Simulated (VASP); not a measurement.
# TiAu (Pm-3m) in VASP: notebook

TiAu is run at these levels: r2SCAN; tasks: single point.

Program: VASP 6.6.1. These are calculated values, not measurements. Logs are shortened: lines on timing, memory, paths and dates and some standing lists are left out, and cuts for length are marked.

**1. The cell of the first run**

Symmetry: Pm-3m, No. 221, cubic system. The conventional cell has a = 3.178 Å, b = 3.178 Å, c = 3.178 Å, α = 90.00°, β = 90.00°, γ = 90.00°. Ti (site symmetry m-3m) has 8 Au at 2.75 Å and 6 Ti at 3.18 Å within 3.6 Å. Au (site symmetry m-3m) has 8 Ti at 2.75 Å and 6 Au at 3.18 Å within 3.6 Å.

**2. Single point, r2SCAN**

Contents of POSCAR:

```
TiAu
1.0
    3.1777323200      0.0000000000      0.0000000000
    0.0000000000      3.1777323200      0.0000000000
    0.0000000000      0.0000000000      3.1777323200
Ti Au
1 1
Direct
    0.5000000000      0.5000000000      0.5000000000
    0.0000000000      0.0000000000      0.0000000000
```

Contents of INCAR.step1:

```
ALGO = Normal ; EDIFF = 1E-5
ENCUT = 550 ; GGA = PE
GGA_COMPAT = F ; ISMEAR = -1
LASPH = T ; LCHARG = F
LREAL = F ; LWAVE = T
NBANDS = 18 ; NELM = 120
PREC = Accurate ; SIGMA = 0.1
```

Contents of INCAR.step2:

```
ALGO = Normal ; EDIFF = 1E-6
ENCUT = 550 ; GGA_COMPAT = F
ISIF = 2 ; ISMEAR = -1
ISTART = 1 ; LASPH = T
LCHARG = T ; LELF = T
LMIXTAU = T ; LREAL = F
LVHAR = T ; LWAVE = F
METAGGA = R2SCAN ; NBANDS = 18
NELM = 120 ; PREC = Accurate
SIGMA = 0.1
```

Contents of KPOINTS:

```
k-points
0
Gamma
  10 10 10
```

Potentials or basis: VASP PAW PBE potentials, release 64 (Ti_sv, Au).

Launch:

```console
> cat potpaw_PBE.64/Ti_sv/POTCAR potpaw_PBE.64/Au/POTCAR > POTCAR
> cp INCAR.step1 INCAR
> mpirun -np 1 vasp_std > vasp.out
> cp INCAR.step2 INCAR
> mpirun -np 1 vasp_std > vasp.out
```

OUTCAR:

```text
EDIFF = 1E-6
   ENCUT = 550
   ISIF = 2
   ISMEAR = -1
   ISTART = 1
   LASPH = T
   LREAL = F
   METAGGA = R2SCAN
   NELM = 120
   PREC = Accurate

 ion  position               nearest neighbor table
   1  0.500  0.500  0.500-   2 2.75   2 2.75   2 2.75   2 2.75   2 2.75   2 2.75   2 2.75   2 2.75

   2  0.000  0.000  0.000-   1 2.75   1 2.75   1 2.75   1 2.75   1 2.75   1 2.75   1 2.75   1 2.75

  LATTYP: Found a simple cubic cell.
 ALAT       =     3.1777323200

  Lattice vectors:

 A1 = (   3.1777323200,   0.0000000000,   0.0000000000)
 A2 = (   0.0000000000,   3.1777323200,   0.0000000000)
 A3 = (   0.0000000000,   0.0000000000,   3.1777323200)

Analysis of symmetry for initial positions (statically):
=====================================================================
 Subroutine PRICEL returns:
 Original cell was already a primitive cell.

 Routine SETGRP: Setting up the symmetry group for a
 simple cubic supercell.

 Subroutine GETGRP returns: Found 48 space group operations
 (whereof 48 operations were pure point group operations)
 out of a pool of 48 trial point group operations.

The static configuration has the point symmetry O_h .

Analysis of symmetry for dynamics (positions and initial velocities):
=====================================================================
 Subroutine PRICEL returns:
 Original cell was already a primitive cell.

 Routine SETGRP: Setting up the symmetry group for a
 simple cubic supercell.

 Subroutine GETGRP returns: Found 48 space group operations
 (whereof 48 operations were pure point group operations)
 out of a pool of 48 trial point group operations.

The dynamic configuration has the point symmetry O_h .

 Subroutine INISYM returns: Found 48 space group operations
 (whereof 48 operations are pure point group operations),
 and found     1 'primitive' translations

----------------------------------------------------------------------------------------

                                     Primitive cell

  volume of cell :      32.0887

  direct lattice vectors                    reciprocal lattice vectors
     3.177732320  0.000000000  0.000000000     0.314689816  0.000000000  0.000000000
     0.000000000  3.177732320  0.000000000     0.000000000  0.314689816  0.000000000
     0.000000000  0.000000000  3.177732320     0.000000000  0.000000000  0.314689816

  length of vectors
     3.177732320  3.177732320  3.177732320     0.314689816  0.314689816  0.314689816

  position of ions in fractional coordinates (direct lattice)
     0.500000000  0.500000000  0.500000000
     0.000000000  0.000000000  0.000000000

  ion indices of the primitive-cell ions
   primitive index   ion index
                 1           1
                 2           2

----------------------------------------------------------------------------------------

 KPOINTS: k-points

Automatic generation of k-mesh.
 Grid dimensions read from file:
 generate k-points for:   10   10   10

 Generating k-lattice:

  Cartesian coordinates                     Fractional coordinates (reciprocal lattice)
     0.031468982  0.000000000  0.000000000     0.100000000  0.000000000  0.000000000
     0.000000000  0.031468982  0.000000000     0.000000000  0.100000000  0.000000000
     0.000000000  0.000000000  0.031468982     0.000000000  0.000000000  0.100000000

  Length of vectors
     0.031468982  0.031468982  0.031468982

  Shift w.r.t. Gamma in fractional coordinates (k-lattice)
     0.000000000  0.000000000  0.000000000

 Subroutine IBZKPT returns following result:
 ===========================================

 Found     56 irreducible k-points:

 Following reciprocal coordinates:
            Coordinates               Weight
  0.000000  0.000000  0.000000      1.000000
  0.100000  0.000000  0.000000      6.000000
  0.200000  0.000000  0.000000      6.000000
  0.300000  0.000000  0.000000      6.000000
  0.400000  0.000000  0.000000      6.000000
  0.500000  0.000000  0.000000      3.000000
[... 16 lines left out ...]
  0.200000  0.100000  0.100000     24.000000
  0.300000  0.100000  0.100000     24.000000
 [... further k-points ...]
   k-points           NKPTS =     56   k-points in BZ     NKDIM =     56   number of bands    NBANDS=     18
   number of dos      NEDOS =    301   number of ions     NIONS =      2
   total plane-waves  NPLWV =  13824
   dimension x,y,z NGX =    24 NGY =   24 NGZ =   24
   dimension x,y,z NGXF=    48 NGYF=   48 NGZF=   48
   ions per type =               1   1
   NGX,Y,Z   is equivalent  to a cutoff of  12.56, 12.56, 12.56 a.u.
   NGXF,Y,Z  is equivalent  to a cutoff of  25.11, 25.11, 25.11 a.u.
 SYSTEM =  unknown system
   PREC   = accura    normal or accurate (medium, high low for compatibility)
   ISTART =      1    job   : 0-new  1-cont  2-samecut
   ICHARG =      0    charge: 1-file 2-atom 10-const
   ISPIN  =      1    spin polarized calculation?
   LNONCOLLINEAR =      F non collinear calculations
   LSORBIT =      F    spin-orbit coupling
   LASPH  =      T    aspherical Exc in radial PAW
   ENCUT  =  550.0 eV  40.42 Ry    6.36 a.u.   6.08  6.08  6.08*2*pi/ulx,y,z
   NELM   =    120;   NELMIN=  2; NELMDL=  0     # of ELM steps
   EDIFF  = 0.1E-05   stopping-criterion for ELM
   LREAL  =      F    real-space projection
   EDIFFG = 0.1E-04   stopping-criterion for IOM
   NSW    =      0    number of steps for IOM
   IBRION =     -1    ionic relax: 0-MD 1-quasi-New 2-CG
   NFREE  =      0    steps in history (QN), initial steepest desc. (CG)
   ISIF   =      2    stress and relaxation
   ISYM   =      2    0-nonsym 1-usesym 2-fastsym
   POTIM  = 0.5000    time-step for ionic-motion
   TEBEG  =    0.0;   TEEND  =   0.0 temperature during run
   PSTRESS=    0.0 pullay stress
   NELECT =      23.0000    total number of electrons
   NUPDOWN=      -1.0000    fix difference up-down
   EMIN   =  10.00;   EMAX   =-10.00  energy-range for DOS
   EFERMI =   0.00;   METHOD = LEGACY
   ISMEAR =    -1;   SIGMA  =   0.10  broadening in eV -4-tet -1-fermi 0-gaus
   EFERMI_NEDOS =   21; number of points for ismear=-14 and -15
   IALGO  =     38    algorithm
   IMIX   =      4    mixing-type and parameters
     AMIX     =   0.40;   BMIX     =  1.00
     AMIX_MAG =   1.60;   BMIX_MAG =  1.00
  volume/ion in A,a.u.               =      16.04       108.27
  Fermi-wavevector in a.u.,A,eV,Ry     =   1.465098  2.768635 29.205087  2.146513
  Thomas-Fermi vector in A             =   2.580996
   LORBIT       =      0    0 simple, 1 ext, 2 COOP (PROOUT), +10 PAW based schemes
   METAGGA = R2SCAN    functional components
   LHFCALC =     F    Hartree Fock is set to
   AEXX    =    0.0000 exact exchange contribution
   IVDW    =     0    specifies the selected vdW correction
   LEPSILON=     F    determine dielectric tensor
   LRPA    =     F    only Hartree local field effects (RPA)
 non-spin polarized calculation
  energy-cutoff  :      550.00
  volume of cell :       32.09
 maximum number of plane-waves:       968
   NGX = 13   NGY = 13   NGZ = 13

 number of electron      22.9999999 magnetization

 Free energy of the ion-electron system (eV)
  ---------------------------------------------------
  ext. energy  EPLUGINS =         0.00000000
  ---------------------------------------------------
  free energy    TOTEN  =       -64.18092082 eV

  energy without entropy =      -64.08311575  energy(sigma->0) =      -64.13201828

 E-fermi :  10.3263     XC(G=0): -13.5448

 val. band max:       10.3249040797   @ k =   0.3000   0.3000   0.2000
 cond. band min:      10.3333078406   @ k =   0.2000   0.2000   0.0000
 fundamental gap:      0.0084037609
 Fermi energy:        10.3262763612

 k-point     1 :       0.0000    0.0000    0.0000
  band No.  band energies     occupation
      1     -49.4920      2.00000
      2     -24.6233      2.00000
      3     -24.6233      2.00000
      4     -24.6233      2.00000
      5       0.6783      2.00000
      6       3.1939      2.00000
[... 10 lines left out ...]
     17      17.6384      0.00000
     18      17.6384      0.00000

 k-point     2 :       0.1000    0.0000    0.0000
  band No.  band energies     occupation
      1     -49.4905      2.00000
      2     -24.6404      2.00000
      3     -24.6224      2.00000
      4     -24.6224      2.00000
      5       0.8719      2.00000
      6       3.2522      2.00000
[... 10 lines left out ...]
     17      18.1827      0.00000
     18      18.1827      0.00000

 k-point     3 :       0.2000    0.0000    0.0000
  band No.  band energies     occupation
      1     -49.4865      2.00000
      2     -24.6847      2.00000
      3     -24.6201      2.00000
      4     -24.6201      2.00000
      5       1.4140      2.00000
      6       3.4126      2.00000
[... 10 lines left out ...]
     17      19.5299      0.00000
     18      19.5299      0.00000

 k-point     4 :       0.3000    0.0000    0.0000
  band No.  band energies     occupation
      1     -49.4816      2.00000
      2     -24.7392      2.00000
      3     -24.6173      2.00000
      4     -24.6172      2.00000
      5       2.1564      2.00000
      6       3.6296      2.00000
[... 375 lines left out ...]
      4     -24.6364      2.00000
      5       1.2485      2.00000
      6       3.4538      2.00000
[... 10 lines left out ...]
     17      17.6633      0.00000
     18      17.7098      0.00000

 k-point    23 :       0.2000    0.1000    0.1000
  band No.  band energies     occupation
      1     -49.4836      2.00000
      2     -24.6818      2.00000
      3     -24.6358      2.00000
      4     -24.6340      2.00000
      5       1.7664      2.00000
      6       3.5952      2.00000
[... 10 lines left out ...]
     17      18.5972      0.00000
     18      18.9100      0.00000

 k-point    24 :       0.3000    0.1000    0.1000
  band No.  band energies     occupation
      1     -49.4788      2.00000
      2     -24.7348      2.00000
      3     -24.6314      2.00000
      4     -24.6311      2.00000
      5       2.4579      2.00000
      6       3.7863      2.00000
[... 10 lines left out ...]
     17      19.8029      0.00000
     18      20.4735      0.00000

 [... further k-points ...]

------------------------ aborting loop because EDIFF is reached ----------------------------------------

  FORCE on cell =-STRESS in cart. coord.  units (eV):
  Direction    XX          YY          ZZ          XY          YZ          ZX
  --------------------------------------------------------------------------------------
  -------------------------------------------------------------------------------------
  Total        2.2988571      2.2988571      2.2988571     -0.0000000      0.0000000     -0.0000000
  in kB      114.7811624    114.7811624    114.7811624     -0.0000000      0.0000000     -0.0000000
  external PRESSURE =     114.7811624 kB  Pullay stress =       0.0000000 kB

 VOLUME and BASIS-vectors are now :
 -----------------------------------------------------------------------------
  energy-cutoff  :      550.00
  volume of cell :       32.09
      direct lattice vectors                 reciprocal lattice vectors
     3.177732320  0.000000000  0.000000000     0.314689816  0.000000000  0.000000000
     0.000000000  3.177732320  0.000000000     0.000000000  0.314689816  0.000000000
     0.000000000  0.000000000  3.177732320     0.000000000  0.000000000  0.314689816

 POSITION                                       TOTAL-FORCE (eV/Angst)
 -----------------------------------------------------------------------------------
      1.58887      1.58887      1.58887         0.000000      0.000000      0.000000
      0.00000      0.00000      0.00000         0.000000      0.000000      0.000000
 -----------------------------------------------------------------------------------
    total drift:                                0.000000      0.000000     -0.000000

  FREE ENERGIE OF THE ION-ELECTRON SYSTEM (eV)
  ---------------------------------------------------
  free  energy   TOTEN  =       -64.1809208211 eV

  energy  without entropy=      -64.0831157471  energy(sigma->0) =      -64.13201828
```

Run time: 2.5 min. Hardware: 1 thread of Intel Xeon 8259CL, shared host; peak memory 0.17 GiB.

What came out:

```yaml
Free_energy: -64.1809 eV
Pressure: 11.5 GPa
Band_gap_on_the_k_mesh: zero (an odd number of electrons rules out a gap without spin polarisation)
```

Levels at points of the mesh, in eV from the Fermi level:
| k point | band 8 | band 9 | band 10 | band 11 | band 12 | band 13 | band 14 | band 15 | band 16 | band 17 |
| --- | --- | --- | --- | --- | --- | --- | --- | --- | --- | --- |
| (0.00, 0.00, 0.00) | -4.88 | -4.88 | -4.88 | 0.36 | 0.36 | 2.27 | 2.27 | 2.27 | 7.31 | 7.31 |
| (0.50, 0.00, 0.00) | -5.34 | -4.55 | -4.32 | -2.62 | -0.92 | 0.29 | 0.29 | 1.65 | 2.99 | 14.08 |
| (0.50, 0.50, 0.00) | -5.84 | -3.71 | -2.25 | -0.51 | -0.51 | 0.86 | 2.26 | 2.26 | 2.47 | 5.69 |
| (0.50, 0.50, 0.50) | -3.65 | -3.65 | -2.22 | -2.22 | -2.22 | 2.54 | 2.54 | 2.77 | 8.19 | 8.19 |

Caveat: the cell stands under pressure; the PAW data sets were made with another functional, which shifts forces and pressure a little; spin-orbit coupling is left out, which moves the levels of the heavy elements.

(Part 1 of 2 ends here.)
